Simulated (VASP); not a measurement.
**Ag: single point with PBE**

Crystal: Ag.

```
Ag
1.0
     1.47305    0.85046    7.20465
    -1.47305    0.85046    7.20465
     0.00000   -1.70093    7.20465
Ag
3
Direct
  0.00000 0.00000 0.00000
  0.77772 0.77772 0.77772
  0.22228 0.22228 0.22228
```

* Program: VASP 6.6.1
* Task: single point
* Functional: PBE
* Potentials or basis: VASP PAW PBE potentials, release 64 (Ag)
* Cutoff: 500 eV
* k mesh: 3 × 6 × 1
* Occupations: gaussian, width 0.1 eV
* Spin: no spin polarisation
* Dipole correction: no
* Charge: -0.1
* Further INCAR settings: ALGO = Normal; EDIFF = 1e-06; NBANDS = 24; ISYM = 0; NELECT = 33.1

```
Largest force : 0.082 eV/Å
```

Forces in eV/Å, atoms in the order of the input:
```
Ag   0.000  0.000  0.000
Ag  -0.014 -0.009 -0.080
Ag   0.014  0.009  0.080
```

Levels at points of the mesh, in eV from the Fermi level:
```tsv
k point	band 14	band 15	band 16	band 17	band 18	band 19	band 20	band 21
(0.00, 0.00, 0.00)	-2.88	-2.79	-2.78	-2.75	-2.74	8.00	8.03	15.73
(0.00, 0.50, 0.00)	-2.49	-2.45	0.35	1.58	1.61	5.01	5.24	6.37
```

Run time: 2.1 min on 1 thread of Intel Xeon 8259CL, with other jobs on the host, peak memory 0.37 GiB.

Caveat: the k points lie up to 0.87 Å⁻¹ apart; the cell carries a net charge on a neutralising background, which shifts energy and pressure; the cell is charged against a uniform background, so pressure and absolute levels hang on convention.
